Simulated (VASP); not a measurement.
# TePd (P6_3/mmc) in VASP: single point with r2SCAN

Aim: the single point of TePd with r2SCAN.

Everything below comes from runs of VASP 6.6.1. Logs are shortened: lines on timing, memory, paths and dates and some standing lists are left out, and cuts for length are marked.

### Step 1. The cell of the first run

It takes space group P6_3/mmc (No. 194, hexagonal). Conventional cell: a = 4.184 Å, b = 4.184 Å, c = 5.743 Å, α = 90.00°, β = 90.00°, γ = 120.00°. Te (site symmetry -6m2) has 6 Pd at 2.81 Å and 6 Te at 3.75 Å within 3.8 Å. Pd (site symmetry -3m) has 6 Te at 2.81 Å and 2 Pd at 2.87 Å within 3.7 Å.

### Step 2. Single point, r2SCAN

Contents of POSCAR:

```
TePd
1.0
    4.1839177838      0.0000000000      0.0000000000
   -2.0919588919      3.6233790881      0.0000000000
    0.0000000000      0.0000000000      5.7425511345
Te Pd
2 2
Direct
    0.3333333333      0.6666666667      0.2500000000
    0.6666666667      0.3333333333      0.7500000000
    0.0000000000      0.0000000000      0.0000000000
    0.0000000000      0.0000000000      0.5000000000
```

Contents of INCAR.step1:

```
SYSTEM = TePd
PREC     = Accurate       ! precision mode
ENCUT    = 550            ! plane-wave cutoff, eV
ISMEAR   = -1             ! smearing method
SIGMA    = 0.15           ! smearing width, eV
LREAL    = .FALSE.        ! projectors in reciprocal space
LASPH    = .TRUE.         ! aspherical terms in the spheres
NELM     = 120            ! most SCF steps
NBANDS   = 24             ! bands
GGA      = PE             ! functional
ALGO     = Normal         ! electronic algorithm
EDIFF    = 1E-5           ! SCF threshold, eV
LWAVE    = .TRUE.         ! write WAVECAR
LCHARG   = .FALSE.        ! write CHGCAR
GGA_COMPAT= .FALSE.
```

Contents of INCAR.step2:

```
SYSTEM = TePd
PREC     = Accurate       ! precision mode
ENCUT    = 550            ! plane-wave cutoff, eV
EDIFF    = 1E-6           ! SCF threshold, eV
ISMEAR   = -1             ! smearing method
SIGMA    = 0.15           ! smearing width, eV
LREAL    = .FALSE.        ! projectors in reciprocal space
LASPH    = .TRUE.         ! aspherical terms in the spheres
NELM     = 120            ! most SCF steps
ALGO     = Normal         ! electronic algorithm
ISIF     = 2              ! what is computed and relaxed
LWAVE    = .FALSE.        ! write WAVECAR
LCHARG   = .FALSE.        ! write CHGCAR
METAGGA  = R2SCAN         ! meta-GGA
LMIXTAU  = .TRUE.       
NBANDS   = 24             ! bands
ISTART   = 1            
GGA_COMPAT= .FALSE.
```

Contents of KPOINTS:

```
Automatic mesh
0
G
  12 12 8
  0 0 0
```

Potentials or basis: VASP PAW PBE potentials, release 64 (Te, Pd).

Run with:

```console
> cat potpaw_PBE.64/Te/POTCAR potpaw_PBE.64/Pd/POTCAR > POTCAR
> cp INCAR.step1 INCAR
> mpirun -np 1 vasp_std > vasp.out
> cp INCAR.step2 INCAR
> mpirun -np 1 vasp_std > vasp.out
```

OUTCAR:

```text
SYSTEM = TePd
   PREC = Accurate
   ENCUT = 550
   EDIFF = 1E-6
   ISMEAR = -1
   LREAL = .FALSE.
   LASPH = .TRUE.
   NELM = 120
   ISIF = 2
   METAGGA = R2SCAN
   ISTART = 1

 ion  position               nearest neighbor table
   1  0.333  0.667  0.250-   3 2.81   4 2.81   3 2.81   4 2.81   3 2.81   4 2.81
   2  0.667  0.333  0.750-   3 2.81   4 2.81   3 2.81   4 2.81   3 2.81   4 2.81
   3  0.000  0.000  0.000-   1 2.81   2 2.81   1 2.81   2 2.81   2 2.81   1 2.81   4 2.87   4 2.87

   4  0.000  0.000  0.500-   1 2.81   2 2.81   1 2.81   2 2.81   2 2.81   1 2.81   3 2.87   3 2.87

  LATTYP: Found a hexagonal cell.
 ALAT       =     4.1839177838
 C/A-ratio  =     1.3725296316

  Lattice vectors:

 A1 = (   4.1839177838,   0.0000000000,   0.0000000000)
 A2 = (  -2.0919588919,   3.6233790881,   0.0000000000)
 A3 = (   0.0000000000,   0.0000000000,   5.7425511345)

Analysis of symmetry for initial positions (statically):
=====================================================================
 Subroutine PRICEL returns:
 Original cell was already a primitive cell.

 Routine SETGRP: Setting up the symmetry group for a
 hexagonal supercell.

 Subroutine GETGRP returns: Found 24 space group operations
 (whereof 12 operations were pure point group operations)
 out of a pool of 24 trial point group operations.

The static configuration has the point symmetry D_3d.
 The point group associated with its full space group is D_6h.

Analysis of symmetry for dynamics (positions and initial velocities):
=====================================================================
 Subroutine PRICEL returns:
 Original cell was already a primitive cell.

 Routine SETGRP: Setting up the symmetry group for a
 hexagonal supercell.

 Subroutine GETGRP returns: Found 24 space group operations
 (whereof 12 operations were pure point group operations)
 out of a pool of 24 trial point group operations.

The dynamic configuration has the point symmetry D_3d.
 The point group associated with its full space group is D_6h.

 Subroutine INISYM returns: Found 24 space group operations
 (whereof 12 operations are pure point group operations),
 and found     1 'primitive' translations

----------------------------------------------------------------------------------------

                                     Primitive cell

  volume of cell :      87.0566

  direct lattice vectors                    reciprocal lattice vectors
     4.183917784  0.000000000  0.000000000     0.239010433  0.137992738  0.000000000
    -2.091958892  3.623379088  0.000000000     0.000000000  0.275985475  0.000000000
     0.000000000  0.000000000  5.742551135     0.000000000  0.000000000  0.174138632

  length of vectors
     4.183917784  4.183917784  5.742551135     0.275985475  0.275985475  0.174138632

  position of ions in fractional coordinates (direct lattice)
     0.333333333  0.666666667  0.250000000
     0.666666667  0.333333333  0.750000000
     0.000000000  0.000000000  0.000000000
     0.000000000  0.000000000  0.500000000

  ion indices of the primitive-cell ions
   primitive index   ion index
                 1           1
                 2           2
                 3           3
                 4           4

----------------------------------------------------------------------------------------

 KPOINTS: Automatic mesh

Automatic generation of k-mesh.
 Grid dimensions read from file:
 generate k-points for:   12   12    8

 Generating k-lattice:

  Cartesian coordinates                     Fractional coordinates (reciprocal lattice)
     0.019917536  0.011499395  0.000000000     0.083333333  0.000000000  0.000000000
     0.000000000  0.022998790  0.000000000     0.000000000  0.083333333  0.000000000
     0.000000000  0.000000000  0.021767329     0.000000000  0.000000000  0.125000000

  Length of vectors
     0.022998790  0.022998790  0.021767329

  Shift w.r.t. Gamma in fractional coordinates (k-lattice)
     0.000000000  0.000000000  0.000000000

 Subroutine IBZKPT returns following result:
 ===========================================

 Found     95 irreducible k-points:

 Following reciprocal coordinates:
            Coordinates               Weight
  0.000000  0.000000  0.000000      1.000000
  0.083333  0.000000  0.000000      6.000000
  0.166667  0.000000  0.000000      6.000000
  0.250000  0.000000  0.000000      6.000000
  0.333333 -0.000000  0.000000      6.000000
  0.416667 -0.000000  0.000000      6.000000
[... 16 lines left out ...]
  0.250000  0.000000  0.125000     12.000000
  0.333333 -0.000000  0.125000     12.000000
 [... further k-points ...]
   k-points           NKPTS =     95   k-points in BZ     NKDIM =     95   number of bands    NBANDS=     24
   number of dos      NEDOS =    301   number of ions     NIONS =      4
   total plane-waves  NPLWV =  49152
   dimension x,y,z NGX =    32 NGY =   32 NGZ =   48
   dimension x,y,z NGXF=    64 NGYF=   64 NGZF=   96
   ions per type =               2   2
   NGX,Y,Z   is equivalent  to a cutoff of  12.72, 12.72, 13.90 a.u.
   NGXF,Y,Z  is equivalent  to a cutoff of  25.43, 25.43, 27.79 a.u.
 SYSTEM =  TePd
   PREC   = accura    normal or accurate (medium, high low for compatibility)
   ISTART =      1    job   : 0-new  1-cont  2-samecut
   ICHARG =      0    charge: 1-file 2-atom 10-const
   ISPIN  =      1    spin polarized calculation?
   LNONCOLLINEAR =      F non collinear calculations
   LSORBIT =      F    spin-orbit coupling
   LASPH  =      T    aspherical Exc in radial PAW
   ENCUT  =  550.0 eV  40.42 Ry    6.36 a.u.   8.00  8.00 10.98*2*pi/ulx,y,z
   NELM   =    120;   NELMIN=  2; NELMDL=  0     # of ELM steps
   EDIFF  = 0.1E-05   stopping-criterion for ELM
   LREAL  =      F    real-space projection
   EDIFFG = 0.1E-04   stopping-criterion for IOM
   NSW    =      0    number of steps for IOM
   IBRION =     -1    ionic relax: 0-MD 1-quasi-New 2-CG
   NFREE  =      0    steps in history (QN), initial steepest desc. (CG)
   ISIF   =      2    stress and relaxation
   ISYM   =      2    0-nonsym 1-usesym 2-fastsym
   POTIM  = 0.5000    time-step for ionic-motion
   TEBEG  =    0.0;   TEEND  =   0.0 temperature during run
   PSTRESS=    0.0 pullay stress
   NELECT =      32.0000    total number of electrons
   NUPDOWN=      -1.0000    fix difference up-down
   EMIN   =  10.00;   EMAX   =-10.00  energy-range for DOS
   EFERMI =   0.00;   METHOD = LEGACY
   ISMEAR =    -1;   SIGMA  =   0.15  broadening in eV -4-tet -1-fermi 0-gaus
   EFERMI_NEDOS =   21; number of points for ismear=-14 and -15
   IALGO  =     38    algorithm
   IMIX   =      4    mixing-type and parameters
     AMIX     =   0.40;   BMIX     =  1.00
     AMIX_MAG =   1.60;   BMIX_MAG =  1.00
  volume/ion in A,a.u.               =      21.76       146.87
  Fermi-wavevector in a.u.,A,eV,Ry     =   1.172711  2.216102 18.711418  1.375250
  Thomas-Fermi vector in A             =   2.309135
   LORBIT       =      0    0 simple, 1 ext, 2 COOP (PROOUT), +10 PAW based schemes
   METAGGA = R2SCAN    functional components
   LHFCALC =     F    Hartree Fock is set to
   AEXX    =    0.0000 exact exchange contribution
   IVDW    =     0    specifies the selected vdW correction
   LEPSILON=     F    determine dielectric tensor
   LRPA    =     F    only Hartree local field effects (RPA)
 non-spin polarized calculation
  energy-cutoff  :      550.00
  volume of cell :       87.06
 maximum number of plane-waves:      2571
   NGX = 17   NGY = 17   NGZ = 21

 number of electron      31.9999994 magnetization

 Free energy of the ion-electron system (eV)
  ---------------------------------------------------
  ext. energy  EPLUGINS =         0.00000000
  ---------------------------------------------------
  free energy    TOTEN  =       -98.24547433 eV

  energy without entropy =      -98.09303591  energy(sigma->0) =      -98.16925512

 E-fermi :   8.6891     XC(G=0): -11.6297

 val. band max:        8.6762195465   @ k =   0.4167   0.1667   0.1250
 cond. band min:       8.6906435760   @ k =   0.2500   0.1667   0.2500
 fundamental gap:      0.0144240295
 Fermi energy:         8.6891111955

 k-point     1 :       0.0000    0.0000    0.0000
  band No.  band energies     occupation
      1      -5.0974      2.00000
      2      -2.7465      2.00000
      3       2.0996      2.00000
      4       3.1901      2.00000
      5       3.1901      2.00000
      6       4.2518      2.00000
[... 16 lines left out ...]
     23      17.1849      0.00000
     24      17.1849      0.00000

 k-point     2 :       0.0833    0.0000    0.0000
  band No.  band energies     occupation
      1      -5.0337      2.00000
      2      -2.7688      2.00000
      3       2.1881      2.00000
      4       3.2142      2.00000
      5       3.2529      2.00000
      6       4.2311      2.00000
[... 16 lines left out ...]
     23      16.2828      0.00000
     24      16.6642      0.00000

 k-point     3 :       0.1667    0.0000    0.0000
  band No.  band energies     occupation
      1      -4.8484      2.00000
      2      -2.8323      2.00000
      3       2.4476      2.00000
      4       3.2777      2.00000
      5       3.4290      2.00000
      6       4.1031      2.00000
[... 16 lines left out ...]
     23      15.3526      0.00000
     24      15.8376      0.00000
[... 514 lines left out ...]
 k-point    23 :       0.2500    0.0000    0.1250
  band No.  band energies     occupation
      1      -4.5104      2.00000
      2      -3.0104      2.00000
      3       2.7657      2.00000
      4       3.4018      2.00000
      5       3.5629      2.00000
      6       3.9741      2.00000
[... 16 lines left out ...]
     23      15.8095      0.00000
     24      16.4699      0.00000

 k-point    24 :       0.3333   -0.0000    0.1250
  band No.  band energies     occupation
      1      -4.1644      2.00000
      2      -3.1070      2.00000
      3       2.7653      2.00000
      4       3.2002      2.00000
      5       3.4515      2.00000
      6       4.3243      2.00000
[... 16 lines left out ...]
     23      16.3329      0.00000
     24      17.5002      0.00000

 [... further k-points ...]

------------------------ aborting loop because EDIFF is reached ----------------------------------------

  FORCE on cell =-STRESS in cart. coord.  units (eV):
  Direction    XX          YY          ZZ          XY          YZ          ZX
  --------------------------------------------------------------------------------------
  -------------------------------------------------------------------------------------
  Total        0.0096025      0.0096025      0.0355791      0.0000000      0.0000000      0.0000000
  in kB        0.1767237      0.1767237      0.6547919      0.0000000      0.0000000      0.0000000
  external PRESSURE =       0.3360798 kB  Pullay stress =       0.0000000 kB

 VOLUME and BASIS-vectors are now :
 -----------------------------------------------------------------------------
  energy-cutoff  :      550.00
  volume of cell :       87.06
      direct lattice vectors                 reciprocal lattice vectors
     4.183917784  0.000000000  0.000000000     0.239010433  0.137992738  0.000000000
    -2.091958892  3.623379088  0.000000000     0.000000000  0.275985475  0.000000000
     0.000000000  0.000000000  5.742551135     0.000000000  0.000000000  0.174138632

 POSITION                                       TOTAL-FORCE (eV/Angst)
 -----------------------------------------------------------------------------------
     -0.00000      2.41559      1.43564        -0.000000     -0.000000      0.000000
      2.09196      1.20779      4.30691         0.000000      0.000000      0.000000
      0.00000      0.00000      0.00000         0.000000     -0.000000      0.000000
      0.00000      0.00000      2.87128         0.000000     -0.000000      0.000000
 -----------------------------------------------------------------------------------
    total drift:                                0.000000     -0.000000      0.000000

  FREE ENERGIE OF THE ION-ELECTRON SYSTEM (eV)
  ---------------------------------------------------
  free  energy   TOTEN  =       -98.2454743311 eV

  energy  without entropy=      -98.0930359104  energy(sigma->0) =      -98.16925512
```

It took 15 min on 1 thread of Oxide Virtual Turin-like, shared host; peak memory 0.33 GiB.

What came out:

```
Free energy            : -98.2455 eV
Pressure               : 0.0 GPa
Band gap on the k mesh : zero (bands 16 and 17 overlap by 1.24 eV)
```

Caveat: the PAW data sets were made with another functional, which shifts forces and pressure a little; spin-orbit coupling is left out, which moves the levels of the heavy elements.
